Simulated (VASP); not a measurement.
# LuSb (Fm-3m) in VASP: notebook

The runs below take LuSb through single point, with r2SCAN.

Program: VASP 6.6.1. These are calculated values, not measurements. Logs are shortened: lines on timing, memory, paths and dates and some standing lists are left out, and cuts for length are marked.

## Step 1: The cell of the first run

Symmetry: Fm-3m, No. 225, cubic system. Conventional cell: a = 6.227 Å, b = 6.227 Å, c = 6.227 Å, α = 90.00°, β = 90.00°, γ = 90.00°. Within 4.1 Å of Lu (site symmetry m-3m) lie 6 Sb at 3.11 Å. Within 4.1 Å of Sb (site symmetry m-3m) lie 6 Lu at 3.11 Å.

## Step 2: Single point, r2SCAN

Input file POSCAR:

```
LuSb
1.0
    0.0000000000      3.1134900906      3.1134900906
    3.1134900906      0.0000000000      3.1134900906
    3.1134900906      3.1134900906      0.0000000000
Lu Sb
1 1
Direct
    0.0000000000      0.0000000000      0.0000000000
    0.5000000000      0.5000000000      0.5000000000
```

Input file INCAR.step1:

```
SYSTEM = LuSb
ALGO = Normal
EDIFF = 1E-4
ENCUT = 520
GGA = PE
ISMEAR = 0
LASPH = .TRUE.
LCHARG = .FALSE.
LREAL = .FALSE.
LWAVE = .TRUE.
NBANDS = 22
NELM = 60
PREC = Accurate
SIGMA = 0.02
```

Input file INCAR.step2:

```
SYSTEM = LuSb
ALGO = Normal
EDIFF = 1E-6
ENCUT = 520
ISIF = 2
ISMEAR = 0
ISTART = 1
LASPH = .TRUE.
LCHARG = .FALSE.
LMIXTAU = .TRUE.
LREAL = .FALSE.
LWAVE = .FALSE.
METAGGA = R2SCAN
NBANDS = 22
NELM = 60
PREC = Accurate
SIGMA = 0.02
```

Input file KPOINTS:

```
k-points
0
G
  10 10 10
  0 0 0
```

Potentials or basis: VASP PAW PBE potentials, release 64 (Lu, Sb).

On the command line:

```console
$ cat potpaw_PBE.64/Lu/POTCAR potpaw_PBE.64/Sb/POTCAR > POTCAR
$ cp INCAR.step1 INCAR
$ mpirun -np 1 vasp_std > vasp.out
$ cp INCAR.step2 INCAR
$ mpirun -np 1 vasp_std > vasp.out
```

OUTCAR:

```text
SYSTEM = LuSb
   EDIFF = 1E-6
   ENCUT = 520
   ISIF = 2
   ISMEAR = 0
   ISTART = 1
   LASPH = .TRUE.
   LREAL = .FALSE.
   METAGGA = R2SCAN
   NELM = 60
   PREC = Accurate

 ion  position               nearest neighbor table
   1  0.000  0.000  0.000-   2 3.11   2 3.11   2 3.11   2 3.11   2 3.11   2 3.11
   2  0.500  0.500  0.500-   1 3.11   1 3.11   1 3.11   1 3.11   1 3.11   1 3.11

  LATTYP: Found a face centered cubic cell.
 ALAT       =     6.2269801812

  Lattice vectors:

 A1 = (   0.0000000000,   3.1134900906,   3.1134900906)
 A2 = (   3.1134900906,   0.0000000000,   3.1134900906)
 A3 = (   3.1134900906,   3.1134900906,   0.0000000000)

Analysis of symmetry for initial positions (statically):
=====================================================================
 Subroutine PRICEL returns:
 Original cell was already a primitive cell.

 Routine SETGRP: Setting up the symmetry group for a
 face centered cubic supercell.

 Subroutine GETGRP returns: Found 48 space group operations
 (whereof 48 operations were pure point group operations)
 out of a pool of 48 trial point group operations.

The static configuration has the point symmetry O_h .

Analysis of symmetry for dynamics (positions and initial velocities):
=====================================================================
 Subroutine PRICEL returns:
 Original cell was already a primitive cell.

 Routine SETGRP: Setting up the symmetry group for a
 face centered cubic supercell.

 Subroutine GETGRP returns: Found 48 space group operations
 (whereof 48 operations were pure point group operations)
 out of a pool of 48 trial point group operations.

The dynamic configuration has the point symmetry O_h .

 Subroutine INISYM returns: Found 48 space group operations
 (whereof 48 operations are pure point group operations),
 and found     1 'primitive' translations

----------------------------------------------------------------------------------------

                                     Primitive cell

  volume of cell :      60.3632

  direct lattice vectors                    reciprocal lattice vectors
     0.000000000  3.113490091  3.113490091    -0.160591486  0.160591486  0.160591486
     3.113490091  0.000000000  3.113490091     0.160591486 -0.160591486  0.160591486
     3.113490091  3.113490091  0.000000000     0.160591486  0.160591486 -0.160591486

  length of vectors
     4.403139912  4.403139912  4.403139912     0.278152613  0.278152613  0.278152613

  position of ions in fractional coordinates (direct lattice)
     0.000000000  0.000000000  0.000000000
     0.500000000  0.500000000  0.500000000

  ion indices of the primitive-cell ions
   primitive index   ion index
                 1           1
                 2           2

----------------------------------------------------------------------------------------

 KPOINTS: k-points

Automatic generation of k-mesh.
 Grid dimensions read from file:
 generate k-points for:   10   10   10

 Generating k-lattice:

  Cartesian coordinates                     Fractional coordinates (reciprocal lattice)
    -0.016059149  0.016059149  0.016059149     0.100000000  0.000000000  0.000000000
     0.016059149 -0.016059149  0.016059149     0.000000000  0.100000000  0.000000000
     0.016059149  0.016059149 -0.016059149     0.000000000  0.000000000  0.100000000

  Length of vectors
     0.027815261  0.027815261  0.027815261

  Shift w.r.t. Gamma in fractional coordinates (k-lattice)
     0.000000000  0.000000000  0.000000000

 Subroutine IBZKPT returns following result:
 ===========================================

 Found     47 irreducible k-points:

 Following reciprocal coordinates:
            Coordinates               Weight
  0.000000  0.000000  0.000000      1.000000
  0.100000  0.000000  0.000000      8.000000
  0.200000  0.000000  0.000000      8.000000
  0.300000  0.000000  0.000000      8.000000
  0.400000  0.000000  0.000000      8.000000
  0.500000  0.000000  0.000000      4.000000
[... 16 lines left out ...]
  0.300000  0.300000  0.000000      6.000000
  0.400000  0.300000  0.000000     24.000000
 [... further k-points ...]
   k-points           NKPTS =     47   k-points in BZ     NKDIM =     47   number of bands    NBANDS=     22
   number of dos      NEDOS =    301   number of ions     NIONS =      2
   total plane-waves  NPLWV =  46656
   dimension x,y,z NGX =    36 NGY =   36 NGZ =   36
   dimension x,y,z NGXF=    72 NGYF=   72 NGZF=   72
   ions per type =               1   1
   NGX,Y,Z   is equivalent  to a cutoff of  13.59, 13.59, 13.59 a.u.
   NGXF,Y,Z  is equivalent  to a cutoff of  27.18, 27.18, 27.18 a.u.
 SYSTEM =  LuSb
   PREC   = accura    normal or accurate (medium, high low for compatibility)
   ISTART =      1    job   : 0-new  1-cont  2-samecut
   ICHARG =      0    charge: 1-file 2-atom 10-const
   ISPIN  =      1    spin polarized calculation?
   LNONCOLLINEAR =      F non collinear calculations
   LSORBIT =      F    spin-orbit coupling
   LASPH  =      T    aspherical Exc in radial PAW
   ENCUT  =  520.0 eV  38.22 Ry    6.18 a.u.   8.19  8.19  8.19*2*pi/ulx,y,z
   NELM   =     60;   NELMIN=  2; NELMDL=  0     # of ELM steps
   EDIFF  = 0.1E-05   stopping-criterion for ELM
   LREAL  =      F    real-space projection
   EDIFFG = 0.1E-04   stopping-criterion for IOM
   NSW    =      0    number of steps for IOM
   IBRION =     -1    ionic relax: 0-MD 1-quasi-New 2-CG
   NFREE  =      0    steps in history (QN), initial steepest desc. (CG)
   ISIF   =      2    stress and relaxation
   ISYM   =      2    0-nonsym 1-usesym 2-fastsym
   POTIM  = 0.5000    time-step for ionic-motion
   TEBEG  =    0.0;   TEEND  =   0.0 temperature during run
   PSTRESS=    0.0 pullay stress
   NELECT =      30.0000    total number of electrons
   NUPDOWN=      -1.0000    fix difference up-down
   EMIN   =  10.00;   EMAX   =-10.00  energy-range for DOS
   EFERMI =   0.00;   METHOD = LEGACY
   ISMEAR =     0;   SIGMA  =   0.02  broadening in eV -4-tet -1-fermi 0-gaus
   EFERMI_NEDOS =   21; number of points for ismear=-14 and -15
   IALGO  =     38    algorithm
   IMIX   =      4    mixing-type and parameters
     AMIX     =   0.40;   BMIX     =  1.00
     AMIX_MAG =   1.60;   BMIX_MAG =  1.00
  volume/ion in A,a.u.               =      30.18       203.68
  Fermi-wavevector in a.u.,A,eV,Ry     =   1.296754  2.450511 22.879179  1.681572
  Thomas-Fermi vector in A             =   2.428191
   LORBIT       =      0    0 simple, 1 ext, 2 COOP (PROOUT), +10 PAW based schemes
   METAGGA = R2SCAN    functional components
   LHFCALC =     F    Hartree Fock is set to
   AEXX    =    0.0000 exact exchange contribution
   IVDW    =     0    specifies the selected vdW correction
   LEPSILON=     F    determine dielectric tensor
   LRPA    =     F    only Hartree local field effects (RPA)
 non-spin polarized calculation
 Gauss-broadening in eV      SIGMA  =   0.02
  energy-cutoff  :      520.00
  volume of cell :       60.36
 maximum number of plane-waves:      1660
 NGX is ok and might be reduce to    36
   NGX = 17   NGY = 17   NGZ = 17

 number of electron      30.0000005 magnetization

 Free energy of the ion-electron system (eV)
  ---------------------------------------------------
  ext. energy  EPLUGINS =         0.00000000
  ---------------------------------------------------
  free energy    TOTEN  =       -66.14136677 eV

  energy without entropy =      -66.14122841  energy(sigma->0) =      -66.14129759

 E-fermi :   4.4165     XC(G=0): -10.5581

 val. band max:        4.4163704600   @ k =   0.1000   0.1000   0.0000
 cond. band min:       4.6710218844   @ k =   0.3000   0.3000   0.0000
 fundamental gap:      0.2546514244
 Fermi energy:         4.4164587440

 k-point     1 :       0.0000    0.0000    0.0000
  band No.  band energies     occupation
      1     -54.2979      2.00000
      2     -24.2634      2.00000
      3     -24.2633      2.00000
      4     -24.2633      2.00000
      5      -6.1426      2.00000
      6      -1.4648      2.00000
[... 14 lines left out ...]
     21       8.0990      0.00000
     22      11.7283      0.00000

 k-point     2 :       0.1000    0.0000    0.0000
  band No.  band energies     occupation
      1     -54.2978      2.00000
      2     -24.2674      2.00000
      3     -24.2636      2.00000
      4     -24.2635      2.00000
      5      -6.0344      2.00000
      6      -1.4648      2.00000
[... 14 lines left out ...]
     21       8.8524      0.00000
     22      12.0260      0.00000

 k-point     3 :       0.2000    0.0000    0.0000
  band No.  band energies     occupation
      1     -54.2976      2.00000
      2     -24.2782      2.00000
      3     -24.2641      2.00000
      4     -24.2641      2.00000
      5      -5.7252      2.00000
      6      -1.4636      2.00000
[... 14 lines left out ...]
     21      10.2009      0.00000
     22      12.2113      0.00000

 k-point     4 :       0.3000    0.0000    0.0000
  band No.  band energies     occupation
      1     -54.2974      2.00000
      2     -24.2914      2.00000
      3     -24.2648      2.00000
      4     -24.2648      2.00000
      5      -5.2699      2.00000
      6      -1.4574      2.00000
[... 14 lines left out ...]
     21      10.0498      0.00000
     22      12.6623      0.00000

 k-point     5 :       0.4000    0.0000    0.0000
  band No.  band energies     occupation
      1     -54.2972      2.00000
      2     -24.3020      2.00000
      3     -24.2654      2.00000
      4     -24.2653      2.00000
      5      -4.8009      2.00000
      6      -1.4455      2.00000
[... 14 lines left out ...]
     21      10.2939      0.00000
     22      11.8575      0.00000

 k-point     6 :       0.5000    0.0000    0.0000
  band No.  band energies     occupation
      1     -54.2971      2.00000
      2     -24.3061      2.00000
      3     -24.2656      2.00000
      4     -24.2655      2.00000
      5      -4.5800      2.00000
      6      -1.4448      2.00000
[... 14 lines left out ...]
     21      10.2989      0.00000
     22      11.8868      0.00000

 k-point     7 :       0.1000    0.1000    0.0000
  band No.  band energies     occupation
      1     -54.2978      2.00000
      2     -24.2666      2.00000
      3     -24.2647      2.00000
      4     -24.2647      2.00000
      5      -6.0008      2.00000
      6      -1.4630      2.00000
[... 324 lines left out ...]
      6      -1.4499      2.00000
[... 14 lines left out ...]
     21       9.8627      0.00000
     22      12.5574      0.00000

 k-point    21 :      -0.3000    0.2000    0.0000
  band No.  band energies     occupation
      1     -54.2971      2.00000
      2     -24.2950      2.00000
      3     -24.2773      2.00000
      4     -24.2656      2.00000
      5      -4.7929      2.00000
      6      -1.4496      2.00000
[... 14 lines left out ...]
     21      11.0236      0.00000
     22      12.2310      0.00000

 k-point    22 :      -0.2000    0.2000    0.0000
  band No.  band energies     occupation
      1     -54.2973      2.00000
      2     -24.2883      2.00000
      3     -24.2743      2.00000
      4     -24.2638      2.00000
      5      -5.1648      2.00000
      6      -1.4531      2.00000
[... 14 lines left out ...]
     21      10.8313      0.00000
     22      12.2336      0.00000

 k-point    23 :       0.3000    0.3000    0.0000
  band No.  band energies     occupation
      1     -54.2972      2.00000
      2     -24.2864      2.00000
      3     -24.2731      2.00000
      4     -24.2731      2.00000
      5      -5.1675      2.00000
      6      -1.4558      2.00000
[... 14 lines left out ...]
     21       9.9106      0.00000
     22      13.7565      0.00000

 k-point    24 :       0.4000    0.3000    0.0000
  band No.  band energies     occupation
      1     -54.2970      2.00000
      2     -24.2923      2.00000
      3     -24.2756      2.00000
      4     -24.2745      2.00000
      5      -4.9249      2.00000
      6      -1.4547      2.00000
[... 14 lines left out ...]
     21       9.5028      0.00000
     22      13.3143      0.00000

 [... further k-points ...]

------------------------ aborting loop because EDIFF is reached ----------------------------------------

  FORCE on cell =-STRESS in cart. coord.  units (eV):
  Direction    XX          YY          ZZ          XY          YZ          ZX
  --------------------------------------------------------------------------------------
  -------------------------------------------------------------------------------------
  Total       -1.4824365     -1.4824365     -1.4824365      0.0000000     -0.0000000     -0.0000000
  in kB      -39.3472362    -39.3472362    -39.3472362      0.0000000     -0.0000000     -0.0000000
  external PRESSURE =     -39.3472362 kB  Pullay stress =       0.0000000 kB

 VOLUME and BASIS-vectors are now :
 -----------------------------------------------------------------------------
  energy-cutoff  :      520.00
  volume of cell :       60.36
      direct lattice vectors                 reciprocal lattice vectors
     0.000000000  3.113490091  3.113490091    -0.160591486  0.160591486  0.160591486
     3.113490091  0.000000000  3.113490091     0.160591486 -0.160591486  0.160591486
     3.113490091  3.113490091  0.000000000     0.160591486  0.160591486 -0.160591486

 POSITION                                       TOTAL-FORCE (eV/Angst)
 -----------------------------------------------------------------------------------
      0.00000      0.00000      0.00000         0.000000      0.000000      0.000000
      3.11349      3.11349      3.11349        -0.000000      0.000000     -0.000000
 -----------------------------------------------------------------------------------
    total drift:                               -0.000000      0.000000      0.000000

  FREE ENERGIE OF THE ION-ELECTRON SYSTEM (eV)
  ---------------------------------------------------
  free  energy   TOTEN  =       -66.1413667725 eV

  energy  without entropy=      -66.1412284136  energy(sigma->0) =      -66.14129759
```

It took 6.7 min on 1 thread of Intel Xeon 8259CL, shared host; peak memory 0.27 GiB.

What came out:

```yaml
Free_energy: -66.1414 eV
Pressure: -3.9 GPa
Band_gap_on_the_k_mesh: zero (bands 15 and 16 overlap by 0.72 eV)
```

Caveat: the cell stands under tension; the PAW data sets were made with another functional, which shifts forces and pressure a little; spin-orbit coupling is left out, which moves the levels of the heavy elements.

## Step 3: Single point, r2SCAN

This run uses another cell than the first one, of 30.88 Å³/atom.

Input file POSCAR:

```
LuSb
1.0
    0.0000000000      3.1374409556      3.1374409556
    3.1374409556      0.0000000000      3.1374409556
    3.1374409556      3.1374409556      0.0000000000
Lu Sb
1 1
Direct
    0.0000000000      0.0000000000      0.0000000000
    0.5000000000      0.5000000000      0.5000000000
```

Input file INCAR.step1:

```
SYSTEM = LuSb
  PREC = Accurate
  ENCUT = 520
  ISMEAR = 0
  SIGMA = 0.02
  LREAL = .FALSE.
  LASPH = .TRUE.
  NELM = 80
  NBANDS = 22
  GGA = PE
  ALGO = Normal
  EDIFF = 1E-4
  LWAVE = .TRUE.
  LCHARG = .FALSE.
```

Input file INCAR.step2:

```
SYSTEM = LuSb
  PREC = Accurate
  ENCUT = 520
  EDIFF = 1E-6
  ISMEAR = 0
  SIGMA = 0.02
  LREAL = .FALSE.
  LASPH = .TRUE.
  NELM = 80
  ALGO = Normal
  ISIF = 2
  LWAVE = .FALSE.
  LCHARG = .FALSE.
  METAGGA = R2SCAN
  LMIXTAU = .TRUE.
  NBANDS = 22
  ISTART = 1
```

Input file KPOINTS:

```
regular mesh
0
G
  10 10 10
  0 0 0
```

Potentials or basis: VASP PAW PBE potentials, release 64 (Lu, Sb).

On the command line:

```console
$ cat potpaw_PBE.64/Lu/POTCAR potpaw_PBE.64/Sb/POTCAR > POTCAR
$ cp INCAR.step1 INCAR
$ mpirun -np 1 vasp_std > vasp.out
$ cp INCAR.step2 INCAR
$ mpirun -np 1 vasp_std > vasp.out
```

Wall time 7.8 min (1 thread of Intel Xeon 8259CL, shared host); peak memory 0.27 GiB.

Results (log left out):

```
Free energy            : -66.1031 eV
Pressure               : -5.0 GPa
Band gap on the k mesh : zero (bands 15 and 16 overlap by 0.62 eV)
```

Levels at points of the mesh, in eV from the Fermi level:
```
           k point  band 11  band 12  band 13  band 14  band 15  band 16  band 17  band 18  band 19  band 20
(0.00, 0.00, 0.00)    -5.91    -5.91     0.51     0.51     0.51     1.41     1.41     1.41     1.90     1.90
(0.50, 0.00, 0.00)    -5.91    -5.89    -4.73    -1.86    -1.86     3.21     3.29     3.29     3.51     5.80
(0.50, 0.50, 0.00)    -5.92    -5.92    -3.38    -1.13    -1.13    -0.11     1.62     2.75     3.98     3.98
```

Caveat: the cell stands under tension; the PAW data sets were made with another functional, which shifts forces and pressure a little; spin-orbit coupling is left out, which moves the levels of the heavy elements.
